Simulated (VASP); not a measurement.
Input of a VASP 6.6.1 run:

The input INCAR:

```
SYSTEM = ScSi2
PREC = Accurate
ENCUT = 520
EDIFF = 1E-7
ISMEAR = 1
SIGMA = 0.1
LREAL = .FALSE.
LASPH = .TRUE.
NELM = 80
ALGO = Fast
ISIF = 2
LWAVE = .FALSE.
LCHARG = .FALSE.
GGA = B5
ALDAX = 1.0
AGGAX = 1.0
AGGAC = 1.0
ALDAC = 0.0
NBANDS = 16
```

KPOINTS

```
Automatic mesh
0
G
  5 5 5
  0 0 0
```

Contents of POSCAR:

```
ScSi2
1.0
    3.6600000000      0.0000000000      0.0000000000
   -1.8300000000      3.1696529779      0.0000000000
    0.0000000000      0.0000000000      3.8700000000
Sc Si
1 2
Direct
    0.0013445236     -0.0058552151      0.0019901809
    0.6641308671      0.3372590020      0.4968599483
    0.3323439526      0.6716747905      0.4977870801
```

Potentials or basis: VASP PAW PBE potentials, release 64 (Sc_sv, Si).

The run is started by

```console
$ cat potpaw_PBE.64/Sc_sv/POTCAR potpaw_PBE.64/Si/POTCAR > POTCAR
$ mpirun -np 1 vasp_std > vasp.out
```

Question: What does it give for the pressure?

Answer: 29.8 GPa.

Question: Estimate the largest force.

Answer: 0.256 eV/Å.

Question: What does it give for the band gap on the k mesh?

Answer: None (metal or under the smearing width).

Forces in eV/Å, atoms in the order of the input:
```
Sc  -0.115  0.122 -0.193
Si   0.122  0.011  0.090
Si  -0.007 -0.132  0.103
```

Caveat: the k mesh is coarse (spacing up to 0.40 Å⁻¹), so the values aren't converged; the pressure on the cell as given is tens of GPa; the PAW data sets were made with another functional, which shifts forces and pressure a little.

Run time: the BLYP single point behind this (3 atoms in its input) needed 52 s on one MPI rank of AMD EPYC 9R45 (Zen 5). The host was shared, so the time is rough.
